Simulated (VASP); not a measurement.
# Sr3SbP (Pm-3m) in VASP: a series of runs

Runs on Sr3SbP. Level: PBEsol. Tasks: single point.

Program: VASP 6.6.1. These are calculated values, not measurements. Logs are shortened: lines on timing, memory, paths and dates and some standing lists are left out, and cuts for length are marked.

### 1 The cell of the first run

Symmetry: Pm-3m, No. 221, cubic system. Conventional cell: a = 5.740 Å, b = 5.740 Å, c = 5.740 Å, α = 90.00°, β = 90.00°, γ = 90.00°. Within 3.8 Å of Sr (site symmetry 4/mmm) lie 2 P at 2.87 Å. Sb (site symmetry m-3m) has 12 Sr at 4.06 Å and 8 P at 4.97 Å within 5.3 Å. P (site symmetry m-3m) has 6 Sr at 2.87 Å within 3.8 Å.

### 2 Single point, PBEsol

Input file INCAR:

```
ALGO     = Normal         # electronic algorithm
EDIFF    = 1E-6           # SCF threshold, eV
ENCUT    = 520            # plane-wave cutoff, eV
GGA      = PS             # functional
ISIF     = 2              # what is computed and relaxed
ISMEAR   = 0              # smearing method
LASPH    = T              # aspherical terms in the spheres
LCHARG   = T              # write CHGCAR
LELF     = T              # ELF
LREAL    = F              # projectors in reciprocal space
LVHAR    = T            
LWAVE    = F              # write WAVECAR
NBANDS   = 28             # bands
NELM     = 100            # most SCF steps
PREC     = Accurate       # precision mode
SIGMA    = 0.01           # smearing width, eV
```

Input file KPOINTS:

```
k-points
0
Gamma
  2 2 2
```

Input file POSCAR:

```
Sr3SbP
1.0
    5.7400000000      0.0000000000      0.0000000000
    0.0000000000      5.7400000000      0.0000000000
    0.0000000000      0.0000000000      5.7400000000
Sr Sb P
3 1 1
Direct
    0.0000000000      0.5000000000      0.5000000000
    0.5000000000      0.0000000000      0.5000000000
    0.5000000000      0.5000000000      0.0000000000
    0.0000000000      0.0000000000      0.0000000000
    0.5000000000      0.5000000000      0.5000000000
```

Potentials or basis: VASP PAW PBE potentials, release 64 (Sr_sv, Sb, P).

Started as:

```
> cat potpaw_PBE.64/Sr_sv/POTCAR potpaw_PBE.64/Sb/POTCAR potpaw_PBE.64/P/POTCAR > POTCAR
> mpirun -np 1 vasp_std > vasp.out
```

OUTCAR:

```text
EDIFF = 1E-6
   ENCUT = 520
   GGA = PS
   ISIF = 2
   ISMEAR = 0
   LASPH = T
   LREAL = F
   NELM = 100
   PREC = Accurate

 ion  position               nearest neighbor table
   1  0.000  0.500  0.500-   5 2.87   5 2.87   4 4.06   2 4.06   3 4.06   4 4.06   2 4.06   4 4.06
                             4 4.06   2 4.06   3 4.06   3 4.06   3 4.06   2 4.06
   2  0.500  0.000  0.500-   5 2.87   5 2.87   4 4.06   1 4.06   3 4.06   4 4.06   1 4.06   3 4.06
                             3 4.06   3 4.06   1 4.06   4 4.06   4 4.06   1 4.06
   3  0.500  0.500  0.000-   5 2.87   5 2.87   4 4.06   1 4.06   1 4.06   2 4.06   2 4.06   2 4.06
                             4 4.06   2 4.06   1 4.06   4 4.06   1 4.06   4 4.06
   4  0.000  0.000  0.000-   1 4.06   2 4.06   3 4.06   1 4.06   2 4.06   1 4.06   3 4.06   1 4.06
                             2 4.06   3 4.06   2 4.06   3 4.06
   5  0.500  0.500  0.500-   1 2.87   2 2.87   3 2.87   3 2.87   2 2.87   1 2.87

  LATTYP: Found a simple cubic cell.
 ALAT       =     5.7400000000

  Lattice vectors:

 A1 = (   5.7400000000,   0.0000000000,   0.0000000000)
 A2 = (   0.0000000000,   5.7400000000,   0.0000000000)
 A3 = (   0.0000000000,   0.0000000000,   5.7400000000)

Analysis of symmetry for initial positions (statically):
=====================================================================
 Subroutine PRICEL returns:
 Original cell was already a primitive cell.

 Routine SETGRP: Setting up the symmetry group for a
 simple cubic supercell.

 Subroutine GETGRP returns: Found 48 space group operations
 (whereof 48 operations were pure point group operations)
 out of a pool of 48 trial point group operations.

The static configuration has the point symmetry O_h .

Analysis of symmetry for dynamics (positions and initial velocities):
=====================================================================
 Subroutine PRICEL returns:
 Original cell was already a primitive cell.

 Routine SETGRP: Setting up the symmetry group for a
 simple cubic supercell.

 Subroutine GETGRP returns: Found 48 space group operations
 (whereof 48 operations were pure point group operations)
 out of a pool of 48 trial point group operations.

The dynamic configuration has the point symmetry O_h .

 Subroutine INISYM returns: Found 48 space group operations
 (whereof 48 operations are pure point group operations),
 and found     1 'primitive' translations

----------------------------------------------------------------------------------------

                                     Primitive cell

  volume of cell :     189.1192

  direct lattice vectors                    reciprocal lattice vectors
     5.740000000  0.000000000  0.000000000     0.174216028  0.000000000  0.000000000
     0.000000000  5.740000000  0.000000000     0.000000000  0.174216028  0.000000000
     0.000000000  0.000000000  5.740000000     0.000000000  0.000000000  0.174216028

  length of vectors
     5.740000000  5.740000000  5.740000000     0.174216028  0.174216028  0.174216028

  position of ions in fractional coordinates (direct lattice)
     0.000000000  0.500000000  0.500000000
     0.500000000  0.000000000  0.500000000
     0.500000000  0.500000000  0.000000000
     0.000000000  0.000000000  0.000000000
     0.500000000  0.500000000  0.500000000

  ion indices of the primitive-cell ions
   primitive index   ion index
                 1           1
                 2           2
                 3           3
                 4           4
                 5           5

----------------------------------------------------------------------------------------

 KPOINTS: k-points

Automatic generation of k-mesh.
 Grid dimensions read from file:
 generate k-points for:    2    2    2

 Generating k-lattice:

  Cartesian coordinates                     Fractional coordinates (reciprocal lattice)
     0.087108014  0.000000000  0.000000000     0.500000000  0.000000000  0.000000000
     0.000000000  0.087108014  0.000000000     0.000000000  0.500000000  0.000000000
     0.000000000  0.000000000  0.087108014     0.000000000  0.000000000  0.500000000

  Length of vectors
     0.087108014  0.087108014  0.087108014

  Shift w.r.t. Gamma in fractional coordinates (k-lattice)
     0.000000000  0.000000000  0.000000000

 Subroutine IBZKPT returns following result:
 ===========================================

 Found      4 irreducible k-points:

 Following reciprocal coordinates:
            Coordinates               Weight
  0.000000  0.000000  0.000000      1.000000
  0.500000  0.000000  0.000000      3.000000
  0.500000  0.500000  0.000000      3.000000
  0.500000  0.500000  0.500000      1.000000
   k-points           NKPTS =      4   k-points in BZ     NKDIM =      4   number of bands    NBANDS=     28
   number of dos      NEDOS =    301   number of ions     NIONS =      5
   total plane-waves  NPLWV = 110592
   dimension x,y,z NGX =    48 NGY =   48 NGZ =   48
   dimension x,y,z NGXF=    96 NGYF=   96 NGZF=   96
   ions per type =               3   1   1
   NGX,Y,Z   is equivalent  to a cutoff of  13.90, 13.90, 13.90 a.u.
   NGXF,Y,Z  is equivalent  to a cutoff of  27.80, 27.80, 27.80 a.u.
 SYSTEM =  unknown system
   PREC   = accura    normal or accurate (medium, high low for compatibility)
   ISTART =      0    job   : 0-new  1-cont  2-samecut
   ICHARG =      2    charge: 1-file 2-atom 10-const
   ISPIN  =      1    spin polarized calculation?
   LNONCOLLINEAR =      F non collinear calculations
   LSORBIT =      F    spin-orbit coupling
   LASPH  =      T    aspherical Exc in radial PAW
   ENCUT  =  520.0 eV  38.22 Ry    6.18 a.u.  10.67 10.67 10.67*2*pi/ulx,y,z
   NELM   =    100;   NELMIN=  2; NELMDL= -5     # of ELM steps
   EDIFF  = 0.1E-05   stopping-criterion for ELM
   LREAL  =      F    real-space projection
[... 7 lines left out ...]
   TEBEG  =    0.0;   TEEND  =   0.0 temperature during run
   PSTRESS=    0.0 pullay stress
   NELECT =      40.0000    total number of electrons
   NUPDOWN=      -1.0000    fix difference up-down
   EMIN   =  10.00;   EMAX   =-10.00  energy-range for DOS
   EFERMI =   0.00;   METHOD = LEGACY
   ISMEAR =     0;   SIGMA  =   0.01  broadening in eV -4-tet -1-fermi 0-gaus
   EFERMI_NEDOS =   21; number of points for ismear=-14 and -15
   IALGO  =     38    algorithm
   IMIX   =      4    mixing-type and parameters
     AMIX     =   0.40;   BMIX     =  1.00
     AMIX_MAG =   1.60;   BMIX_MAG =  1.00
  volume/ion in A,a.u.               =      37.82       255.25
  Fermi-wavevector in a.u.,A,eV,Ry     =   0.975400  1.843240 12.944664  0.951406
  Thomas-Fermi vector in A             =   2.105937
   LORBIT       =      0    0 simple, 1 ext, 2 COOP (PROOUT), +10 PAW based schemes
   GGA     = PS    functional components
   LHFCALC =     F    Hartree Fock is set to
   AEXX    =    0.0000 exact exchange contribution
   IVDW    =     0    specifies the selected vdW correction
   LEPSILON=     F    determine dielectric tensor
   LRPA    =     F    only Hartree local field effects (RPA)
 non-spin polarized calculation
 Gauss-broadening in eV      SIGMA  =   0.01
  energy-cutoff  :      520.00
  volume of cell :      189.12
 maximum number of plane-waves:      5112
 NGX is ok and might be reduce to    48
   NGX = 21   NGY = 21   NGZ = 21

 number of electron      40.0000001 magnetization

 Free energy of the ion-electron system (eV)
  ---------------------------------------------------
  ext. energy  EPLUGINS =         0.00000000
  ---------------------------------------------------
  free energy    TOTEN  =       -19.77239859 eV

  energy without entropy =      -19.77239859  energy(sigma->0) =      -19.77239859

 E-fermi :   2.6806     XC(G=0):  -8.2837

 val. band max:        2.5863508572   @ k =   0.0000   0.0000   0.0000
 cond. band min:       2.7666666056   @ k =   0.0000   0.0000   0.0000
 fundamental gap:      0.1803157485
 Fermi energy:         2.6805955911

 k-point     1 :       0.0000    0.0000    0.0000
  band No.  band energies     occupation
      1     -33.0784      2.00000
      2     -33.0472      2.00000
      3     -33.0472      2.00000
      4     -15.2511      2.00000
      5     -15.2511      2.00000
      6     -15.2511      2.00000
[... 20 lines left out ...]
     27       6.3931      0.00000
     28       6.3939      0.00000

 k-point     2 :       0.5000    0.0000    0.0000
  band No.  band energies     occupation
      1     -33.0680      2.00000
      2     -33.0574      2.00000
      3     -33.0472      2.00000
      4     -15.2039      2.00000
      5     -15.2039      2.00000
      6     -15.1749      2.00000
[... 20 lines left out ...]
     27       5.5564      0.00000
     28       6.0078      0.00000

 k-point     3 :       0.5000    0.5000    0.0000
  band No.  band energies     occupation
      1     -33.0576      2.00000
      2     -33.0574      2.00000
      3     -33.0574      2.00000
      4     -15.2670      2.00000
      5     -15.2484      2.00000
      6     -15.1523      2.00000
[... 20 lines left out ...]
     27       6.0785      0.00000
     28       6.3382      0.00000

 k-point     4 :       0.5000    0.5000    0.5000
  band No.  band energies     occupation
      1     -33.0573      2.00000
      2     -33.0573      2.00000
      3     -33.0573      2.00000
      4     -15.4189      2.00000
      5     -15.2469      2.00000
      6     -15.2469      2.00000
[... 20 lines left out ...]
     27       5.5761      0.00000
     28       6.9541      0.00000

------------------------ aborting loop because EDIFF is reached ----------------------------------------

  FORCE on cell =-STRESS in cart. coord.  units (eV):
  Direction    XX          YY          ZZ          XY          YZ          ZX
  --------------------------------------------------------------------------------------
  -------------------------------------------------------------------------------------
  Total       -0.6937347     -0.6937347     -0.6937347      0.0000000     -0.0000000      0.0000000
  in kB       -5.8771706     -5.8771706     -5.8771706      0.0000000     -0.0000000      0.0000000
  external PRESSURE =      -5.8771706 kB  Pullay stress =       0.0000000 kB

 VOLUME and BASIS-vectors are now :
 -----------------------------------------------------------------------------
  energy-cutoff  :      520.00
  volume of cell :      189.12
      direct lattice vectors                 reciprocal lattice vectors
     5.740000000  0.000000000  0.000000000     0.174216028  0.000000000  0.000000000
     0.000000000  5.740000000  0.000000000     0.000000000  0.174216028  0.000000000
     0.000000000  0.000000000  5.740000000     0.000000000  0.000000000  0.174216028

 POSITION                                       TOTAL-FORCE (eV/Angst)
 -----------------------------------------------------------------------------------
      0.00000      2.87000      2.87000         0.000000      0.000000      0.000000
      2.87000      0.00000      2.87000         0.000000      0.000000      0.000000
      2.87000      2.87000      0.00000         0.000000      0.000000      0.000000
      0.00000      0.00000      0.00000         0.000000      0.000000      0.000000
      2.87000      2.87000      2.87000         0.000000      0.000000      0.000000
 -----------------------------------------------------------------------------------
    total drift:                                0.000000      0.000000     -0.000000

  FREE ENERGIE OF THE ION-ELECTRON SYSTEM (eV)
  ---------------------------------------------------
  free  energy   TOTEN  =       -19.7723985914 eV

  energy  without entropy=      -19.7723985914  energy(sigma->0) =      -19.77239859
```

Run time: 19 s. Hardware: 1 thread of Intel Xeon 6975P-C (Granite Rapids), shared host; peak memory 0.32 GiB.

Results:

```yaml
Free_energy: -19.7724 eV
Pressure: -0.6 GPa
Band_gap_on_the_k_mesh: 0.18 eV, direct
```

Levels at points of the mesh, in eV from the valence-band top:
```csv
k point,band 18,band 19,band 20,band 21,band 22,band 23
"(0.00, 0.00, 0.00)",0.00,0.00,0.00,0.18,0.57,0.57
"(0.50, 0.00, 0.00)",-1.22,-0.80,-0.80,1.25,1.40,1.54
"(0.50, 0.50, 0.00)",-1.17,-1.17,-0.85,1.67,1.90,1.90
"(0.50, 0.50, 0.50)",-1.19,-1.19,-1.19,1.85,1.85,1.85
```

Caveat: the k points lie up to 0.55 Å⁻¹ apart; the PAW data sets were made with another functional, which shifts forces and pressure a little; spin-orbit coupling is left out, which moves the levels of the heavy elements.

(Part 1 of 2 ends here.)
